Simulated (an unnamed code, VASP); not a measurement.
# LiMoO2 in two plane-wave programs

Aim: how closely do two programs agree when they are given the same cell, functional and k mesh?

Main program and level: unnamed code; plane waves, with VASP 6.6.1 beside it; single point at LDA.

## Step 1: Starting point

It takes space group R-3m (No. 166, trigonal). The conventional cell has a = 2.769 Å, b = 2.769 Å, c = 16.050 Å, α = 90.00°, β = 90.00°, γ = 120.00°. Mo has 6 O at 2.12 Å nearest. O has 3 Li at 2.05 Å and 3 Mo at 2.12 Å nearest. Nearest to Li lie 6 O at 2.05 Å. Farther neighbours and most contacts between anions are not listed.

## Step 2: unnamed code: single point, LDA

The unnamed code runs on its default PAW (the set named soft_2) files.

With cell and atoms fixed, the geometry can't cause a difference; cores, projectors, grids and the points listed under the comparison can.

File input.yaml:

```yaml
crystal:
  lattice:
    - [5.5385403152, 0.0, 0.0]
    - [2.7692701576, -4.796516613, 0.0]
    - [2.7692701576, 1.598838871, -5.349834149]
  atoms:
    - { symbol: Mo, position: [0.0, 0.5, 0.0] }
    - { symbol: Mo, position: [0.0, 0.0, 0.0] }
    - { symbol: Mo, position: [0.5, 0.5, 0.0] }
    - { symbol: Mo, position: [0.5, 0.0, 0.0] }
    - { symbol: O, position: [0.50721358, 0.74639321, 0.73917963] }
    - { symbol: O, position: [0.50721358, 0.24639321, 0.73917963] }
    - { symbol: O, position: [0.00721358, 0.74639321, 0.73917963] }
    - { symbol: O, position: [0.00721358, 0.24639321, 0.73917963] }
    - { symbol: O, position: [0.49278642, 0.25360679, 0.26082037] }
    - { symbol: O, position: [0.49278642, 0.75360679, 0.26082037] }
    - { symbol: O, position: [0.99278642, 0.25360679, 0.26082037] }
    - { symbol: O, position: [0.99278642, 0.75360679, 0.26082037] }
    - { symbol: Li, position: [0.0, 0.0, 0.5] }
    - { symbol: Li, position: [0.0, 0.5, 0.5] }
    - { symbol: Li, position: [0.5, 0.0, 0.5] }
    - { symbol: Li, position: [0.5, 0.5, 0.5] }
hamiltonian:
  xc: lda
  pseudopotentials: { kind: paw }
kpoints:
  mp_grid: { grid: [3, 3, 2] }
scf:
  occupations: { method: gaussian, width: 0.05 }
  n_extra_bands: 8
output:
  forces: true
  stress: true
  eigenvalues: true
  write_density: true
  write_potential: true
  elf: true
  volumetric_format: npy
```

Command:

```bash
$ dft run input.yaml --threads 4 --pin off --max-ram 9216MiB --backend cpu --events-out ev --progress --plain --runs-dir out
```

Numbers of over 12 decimals in the logs are rounded to 6 here.

What it wrote:

```text
Warning: crystal.symmetry: narrowed to the stabiliser of the k-point mesh — unitary ops 48 → 16; excluded 32 operations that carry a point of the 3×3×2 mesh (shift [0, 0, 0]) off the mesh (the run samples exactly the mesh kpoints.mp_grid names, as under crystal.symmetry.detect: false, and its converged state has the mesh's symmetry, not the crystal's; ε∞, the Born charges and the force constants of a linear response (`dielectric:` by the response, `phonons.method: dfpt`) are averaged over those of the crystal's operations that the state keeps within a tolerance, where `mesh_tensors`, `unaveraged_element` or `gamma_mean_max_change_ev_ang2` stands beside them; [rest of the remark cut]
scf.n_extra_bands = 8 over 58 filled bands (N_el = 116.0): the run solves 66 bands
Engine: dft, x86_64-unknown-linux-gnu
Pseudopotentials: kind: paw
Pseudopotential: Mo, paw, valence charge 14, recommended cutoff 420 eV (normal), Mo.paw
Pseudopotential: O, paw, valence charge 6, recommended cutoff 420 eV (normal), O.paw
Pseudopotential: Li, paw, valence charge 3, recommended cutoff 420 eV (normal), Li.paw
Functional definition: SPW92
  exchange = slater_x
  correlation = pw_c
Crystal: 16 atoms, lattice volume = 142.122 Å³
Basis set: ecut = 420 eV, 2819 PW (Γ)
Bands: 66, of which v1, the nominal top of the filled ones, is band 58 counted from 1 (57 counted from 0)
Symmetry: 16 space group operations
k-points: 8 of 18
Non-local potential: Mo, projectors of the file, l = 0: 3, l = 1: 2, l = 2: 2, l = 3: 1
Non-local potential: O, projectors of the file, l = 0: 2, l = 1: 2, l = 2: 1
Non-local potential: Li, projectors of the file, l = 0: 3, l = 1: 2, l = 2: 1
PAW form: soft (Blöchl's): semilocal exchange-correlation on the pseudo side does not see the compensation charge
PAW frozen core: Mo, regenerated for the run's functional, and the local potential with it (the file was generated under x = pbe(κ = 0.804, μ = 0.219515), c = pbe(β = 0.066725))
PAW frozen core: O, regenerated for the run's functional, and the local potential with it (the file was generated under x = pbe(κ = 0.804, μ = 0.219515), c = pbe(β = 0.066725))
PAW one-centre angular grid: Mo, 590 points (default); XC on 64 Gauss nodes
PAW one-centre angular grid: O, 110 points (default); XC on 64 Gauss nodes
PAW one-centre angular grid: Li, 110 points (default); XC on 64 Gauss nodes
Initial density: superposition of atomic densities (neutral atoms: chi_scale 0, normalization atom), corrected by the library's trained network
Initial wavefunctions: pseudopotential atomic-orbital guess
Functional: x = slater, c = lda
SCF iter   1: F=—  HF=-24632.038463 eV  |F-HF|=—  |Δ(HF+E_count)|=         —  Δρ=1.48e-2  dr2=3.94e-1  ethr=1.77e-3  ⟨swp⟩=6.0  Hψ=1902  notcnv=0
preconditioner: auto → Kerker (q_TF=auto, 2.637 Å⁻¹)  [metal: Δε(μ)=0.012 eV  Ē_g=9.819 eV  σ=0.050 eV  W_gap=0.14  n_scr=46 (ndim 8)  ℏωp=27.2 eV  f_vac=0.000  D(μ)=12.28/eV (n_scr^D=144)]
SCF iter   2: F=—  HF=-24631.954968 eV  |F-HF|=—  |Δ(HF+E_count)|=   8.35e-2  Δρ=7.80e-3  dr2=1.89e-1  ethr=3.39e-4  ⟨swp⟩=2.0  Hψ=664  notcnv=0  defer=20
SCF iter   3: F=—  HF=-24631.905649 eV  |F-HF|=—  |Δ(HF+E_count)|=   4.93e-2  Δρ=2.16e-3  dr2=3.02e-2  ethr=1.63e-4  ⟨swp⟩=2.0  Hψ=782  notcnv=0  defer=20
SCF iter   4: F=—  HF=-24631.896959 eV  |F-HF|=—  |Δ(HF+E_count)|=   8.69e-3  Δρ=1.08e-3  dr2=3.42e-3  ethr=2.60e-5  ⟨swp⟩=2.0  Hψ=743  notcnv=0  defer=20
SCF iter   5: F=—  HF=-24631.896155 eV  |F-HF|=—  |Δ(HF+E_count)|=   8.03e-4  Δρ=3.09e-4  dr2=1.54e-4  ethr=2.95e-6  ⟨swp⟩=2.0  Hψ=711  notcnv=0  defer=20
SCF iter   6: F=—  HF=-24631.896109 eV  |F-HF|=—  |Δ(HF+E_count)|=   4.61e-5  Δρ=7.00e-5  dr2=7.24e-6  ethr=1.32e-7  ⟨swp⟩=2.0  Hψ=933  notcnv=0  defer=20
SCF iter   7: F=—  HF=-24631.896211 eV  |F-HF|=—  |Δ(HF+E_count)|=   1.01e-4  Δρ=1.38e-5  dr2=2.11e-7  ethr=6.24e-9  ⟨swp⟩=2.0  Hψ=731  notcnv=0  defer=20
SCF iter   8: F=-24631.896211 eV  HF=-24631.896211 eV  |F-HF|=1.32e-9  |Δ(HF+E_count)|=   1.04e-8  Δρ=2.42e-6  dr2=5.60e-9  ethr=8.62e-11  ⟨swp⟩=11.8  Hψ=3377  notcnv=0
SCF 1 converged in 8 iterations: F = -24631.896211 eV  dr2 = 5.60e-9
  greatest PAW one-centre occupation: 1.000 electrons in one spin orbital (limit 2), on the Li atom at site 15 (counted from 0), in its partial waves of l = 0
SCF converged after 8 iterations
Free energy (F): -24631.896211 eV
Harris-Foulkes:  -24631.896211 eV  (|F-HF|=1.32e-9)
Internal energy: -24631.880017 eV  (E = F + TS)
E sigma→0 (E₀):  -24631.888114 eV
Entropy (-TS):   -0.016194 eV (-1.012 meV/atom)
Fermi energy:    14.067555 eV
--- Per-component energies (eV) ---
  E_band       = -687.262136
  E_kinetic    = 3261.027619
  E_local      = -7275.965284  (includes V_loc(G=0)·N_el)
  E_nonlocal   = 857.197730
  E_hartree    = 2560.997448
  E_xc         = -1358.210007
  E_vxc        = -1723.882627  (∫ρ·V_xc dr)
  E_paw        = -13607.367280  (= ΣΔE_a)
  E_vpaw       = -927.655250  (= ΣTr[D̂ρ^β])
  E_aug_tail   = 0.020115  (compensation charges beyond the density's cutoff)
  E_ewald      = -9072.246995
  E_core_change = 2.666637  (= ΣΔE_core)
  E_smearing   = -0.016194  (= −TS)
  E_closure    = -0.000000  (closes the sum)
  Σ components = -24631.896211   (vs F -24631.896211, Δ=0.00e0)
--- Forces (eV/Å), atoms counted from 1 ---
  atom   1  Mo     0.00000000    -0.00000000     0.00000000
  atom   2  Mo     0.00000000     0.00000000     0.00000000
  atom   3  Mo     0.00000000    -0.00000000     0.00000000
  atom   4  Mo     0.00000000    -0.00000000     0.00000000
  atom   5  O      0.00224698     0.00129729    -0.43163641
  atom   6  O      0.00224698     0.00129729    -0.43163641
  atom   7  O      0.00224698     0.00129729    -0.43163641
  atom   8  O      0.00224698     0.00129729    -0.43163641
  atom   9  O     -0.00224698    -0.00129729     0.43163641
  atom  10  O     -0.00224698    -0.00129729     0.43163641
  atom  11  O     -0.00224698    -0.00129729     0.43163641
  atom  12  O     -0.00224698    -0.00129729     0.43163641
  atom  13  Li     0.00000000    -0.00000000     0.00000000
  atom  14  Li     0.00000000     0.00000000    -0.00000000
  atom  15  Li    -0.00000000    -0.00000000     0.00000000
  atom  16  Li    -0.00000000    -0.00000000    -0.00000000
  max |Σ_I F_I| component: 1.11e-16 eV/Å
--- Stress (GPa, compression-positive) ---
      -10.047843      -0.066804       0.019635
       -0.066804      -9.970705       0.011337
        0.019635       0.011336      -9.436231
  P = ⅓ Tr σ = -9.8183 GPa (-98.183 kbar)
--- Band table (eV; the first three rows and the last of 8) ---
  k-point 0: bands = [... 54 lower, 11.0399, 12.0952, 13.4064, 13.4072, 16.6578, 16.6581, 16.7001, 16.7001, ... 4 higher]
  k-point 1: bands = [... 54 lower, 11.0741, 12.7875, 13.4423, 13.4431, 16.6364, 16.6368, 16.6622, 16.6622, ... 4 higher]
  k-point 2: bands = [... 54 lower, 12.1994, 12.3426, 13.2890, 14.0712, 14.5890, 14.5894, 14.8995, 15.6103, ... 4 higher]
  k-point 7: bands = [... 54 lower, 12.7581, 12.9289, 12.9900, 12.9900, 13.9538, 13.9938, 15.5501, 15.7473, ... 4 higher]
```

Elapsed: 1.1 s, on 4 threads of Intel Xeon 6975P-C (Granite Rapids), shared host; peak memory 0.62 GiB.

In the SCF lines HF is the Harris–Foulkes energy and dr2 the Hartree energy of the density residual, in eV; the loop may stop once dr2 is under the threshold and the program's other checks hold. Hψ counts applications of the Hamiltonian.

The run ends at a pressure of -9.82 GPa, with forces up to 0.43 eV/Å.

(Continued in part 2 of 2.)

[Lines on the potential files, build, host, timing and source positions are cut from VASP's logs without a mark.]

[Logs are printed without paths, hosts, clocks, repeated set-up lines and the standing remarks that a program may print on its own settings, such as how far it seeks lower states.]

[Hosts, paths, dates, database ids (printed as entryN), source tags and the programs' standing remarks are cut or masked in the printed files.]
